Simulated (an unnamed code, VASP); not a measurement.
# RbAu: VASP beside the unnamed code, part 2 of 2

Aim: how closely do two programs agree when they are given the same cell, functional and k mesh? The cell is taken from a series of VASP runs on this material, whose earlier steps may have relaxed, scaled or displaced it; both programs get it as it stands.

VASP 6.6.1 and the unnamed code.

So far. Step 4 (Comparison): The walks stopped with -0.04 GPa left in the unnamed code and 0.01 GPa in VASP; each walk ends within a tolerance, so the volume difference is uncertain by about these residues over the bulk modulus, most in soft cells.

### Step 5. The unnamed code: relaxation of cell and atoms, PBEsol with D3(BJ)

Level of this step: the unnamed code beside VASP: Kohn-Sham DFT, plane waves, PBEsol with D3(BJ) (unnamed code).

The relaxed volume is the usual yardstick between codes: its relative difference is about their pressure difference at one cell divided by the bulk modulus. The cell compared in this pair holds 59.01 Å³, against 74.20 Å³ for the pair before.

The cell is taken from a series of VASP runs on this material, whose earlier steps may have relaxed, scaled or displaced it; both programs get it as it stands.

The input, input.yaml:

```yaml
crystal:
  lattice:
    - [3.893139312, 0.0, 0.0]
    - [0.0, 3.893139312, 0.0]
    - [0.0, 0.0, 3.893139312]
  atoms:
    - { symbol: Au, position: [0.0, 0.0, 0.0] }
    - { symbol: Rb, position: [0.5, 0.5, 0.5] }
hamiltonian:
  xc: pbesol
  pseudopotentials: { kind: paw }
  dispersion: d3bj
kpoints:
  mp_grid: { grid: [12, 12, 12] }
scf:
  occupations: { method: methfessel_paxton, width: 0.15 }
relax:
  f_tol: 0.01
  max_steps: 60
  cell: { stress_tol: 0.05 }
output:
  forces: true
  stress: true
```

Launch:

```console
dft run input.yaml --threads 4 --pin off --max-ram 9216MiB --backend cpu --events-out ev --progress --plain --runs-dir out
```

Numbers of over 12 decimals in the logs are rounded to 6 here.

The program printed:

```text
[...]
Crystal: 2 atoms, lattice volume = 59.006 Å³
Basis set: ecut = 420 eV, 1189 PW (Γ), exchange–correlation on 54×54×54 points (8 copies of the dense FFT grid, shifted against one another)
Bands: 18, of which v1, the nominal top of the filled ones, is band 14 counted from 1 (13 counted from 0)
Symmetry: 48 space group operations
[...]
k-points: 84 of 1728
[...]
-0.029313       0.000000       0.000000
        0.000000      -0.029313      -0.000000
        0.000000      -0.000000      -0.029313
  P = ⅓ Tr σ = -0.0293 GPa (-0.293 kbar)
--- Relaxed structure (2 steps of the walk, 2 accepted, 1 SCFs on fresh bases) ---
[...]
cell:  # Å, volume = 58.9167 Å³
    - [3.891163, 0, 0]
    - [0, 3.891163, 0]
    - [0, 0, 3.891163]
  atoms:
    - { symbol: Au, position: [0, 0, 0] }
    - { symbol: Rb, position: [0.5, 0.5, 0.5] }
[key lines of the parts left out:]
SCF converged after 4 iterations
Free energy (F): -16224.997729 eV
Fermi energy:    8.956143 eV
```

Wall time 2.8 s (4 threads of Arm Neoverse V2, shared host); peak memory 0.4 GiB.

### Step 6. VASP: relaxation of cell and atoms, PBEsol with D3(BJ)

The same cell, functional, mesh and smearing now go to VASP, with its own data sets and cutoff.

The input, INCAR:

```
SYSTEM = RbAu
PREC = Accurate
ENCUT = 450
EDIFF = 1E-06
NELM = 100
ISMEAR = 1
SIGMA = 0.15
LREAL = .FALSE.
ALGO = Normal
GGA = PS
IVDW = 12
NBANDS = 16
LASPH = .TRUE.
LORBIT = 11
LWAVE = .FALSE.
LCHARG = .FALSE.
KPAR = 4
IBRION = 2
NSW = 50
ISIF = 3
EDIFFG = -0.006
```

The input, POSCAR:

```
RbAu
1.0
    3.8931393120      0.0000000000      0.0000000000
    0.0000000000      3.8931393120      0.0000000000
    0.0000000000      0.0000000000      3.8931393120
Au Rb
1 1
Direct
    0.0000000000      0.0000000000      0.0000000000
    0.5000000000      0.5000000000      0.5000000000
```

The input, KPOINTS:

```
Automatic mesh
0
Gamma
12 12 12
0 0 0
```

The projector-augmented-wave data sets are Au and Rb_sv (PBE family, release 64).

Launch:

```console
mpirun -np 4 vasp_std
```

The program printed:

```text
[banner, memory and clock lines left out]
running    4 mpi-ranks, on    1 nodes
[...]
|                                                                             |
|               ----> ADVICE to this user running VASP <----                  |
|                                                                             |
|     You enforced a specific xc type in the INCAR file but a different       |
|     [... a line on the potential file left out ...]
|     I HOPE YOU KNOW WHAT YOU ARE DOING!                                     |
|                                                                             |

 LDA part: xc-table for (Slater+PW92), standard interpolation
 POSCAR, INCAR and KPOINTS ok, starting setup
[...]
entering main loop
       N       E                     dE             d eps       ncg     rms          rms(c)
DAV:   1     0.906205160921E+02    0.90621E+02   -0.88068E+03  2792   0.979E+02
DAV:   2    -0.188667722361E+01   -0.92507E+02   -0.87787E+02  3656   0.210E+02
DAV:   3    -0.520211722803E+01   -0.33154E+01   -0.33067E+01  3888   0.370E+01
DAV:   4    -0.526349174574E+01   -0.61375E-01   -0.61359E-01  3744   0.359E+00
[...]
DAV:  10    -0.511949168971E+01   -0.14275E-04   -0.39266E-05  3632   0.415E-02    0.973E-03
DAV:  11    -0.511949433538E+01   -0.26457E-05   -0.62720E-06  3560   0.177E-02    0.372E-03
DAV:  12    -0.511949458554E+01   -0.25016E-06   -0.63275E-07  2232   0.569E-03
   1 F= -.58597051E+01 E0= -.58597564E+01  d E =-.585971E+01
[...]
reached required accuracy - stopping structural energy minimisation
```

From OUTCAR (step 6):

```text
 Edisp (eV)   -0.74021

  Total       0.00224     0.00224     0.00224     0.00000     0.00000    -0.00000
  in kB       0.06076     0.06076     0.06076     0.00000     0.00000    -0.00000
  external pressure =        0.06 kB  Pullay stress =        0.00 kB

 POSITION                                       TOTAL-FORCE (eV/Angst)
 -----------------------------------------------------------------------------------
      0.00000      0.00000      0.00000         0.000000      0.000000      0.000000
      1.94657      1.94657      1.94657         0.000000      0.000000      0.000000
 -----------------------------------------------------------------------------------
    total drift:                                0.000000      0.000000      0.000000

  FREE ENERGIE OF THE ION-ELECTRON SYSTEM (eV)
  ---------------------------------------------------
  free  energy   TOTEN  =        -5.8597051052 eV

  energy  without entropy=       -5.8598589861  energy(sigma->0) =       -5.85975640

[... 2 parts as in an earlier step ...]

[... 2 further parts left out ...]
[key lines of the parts left out:]
E-fermi :   2.7471
```

### Step 7. Differences

What differs besides the data sets and the points named for the pairs above, as far as they apply: the unnamed code makes its cores anew for this functional, VASP keeps those of its PBE data sets. Total energies have different zeros and are not compared.

Compared:

| quantity | unnamed code | VASP | difference |
| --- | --- | --- | --- |
| volume (Å³) | 58.92 | 59.01 | -0.15 % |
| edge a after relaxation, in the typed setting (Å) | 3.891 | 3.893 | -0.05 % |

The walks stopped with -0.03 GPa left in the unnamed code and 0.01 GPa in VASP; each walk ends within a tolerance, so the volume difference is uncertain by about these residues over the bulk modulus, most in soft cells.

### Step 8. Results

- difference in volume (relaxation of cell and atoms, PBE): 0.29 %
- difference in volume (relaxation of cell and atoms, PBEsol with D3(BJ)): -0.15 %

In words: The difference in volume is 0.29 % (relaxation of cell and atoms, PBE), within the 1.2 % picked in this series as the mark of a large difference, as far as the stopping tolerances let one tell. Such differences can come from data sets, numerical settings and the points named under the comparisons, not from the functional's error against experiment.

[Lines on the potential files, build, host, timing and source positions are cut from VASP's logs without a mark.]

[Logs are printed without paths, hosts, clocks, repeated set-up lines and the standing remarks that a program may print on its own settings, such as how far it seeks lower states.]

[Hosts, paths, dates, database ids (printed as entryN), source tags and the programs' standing remarks are cut or masked in the printed files.]
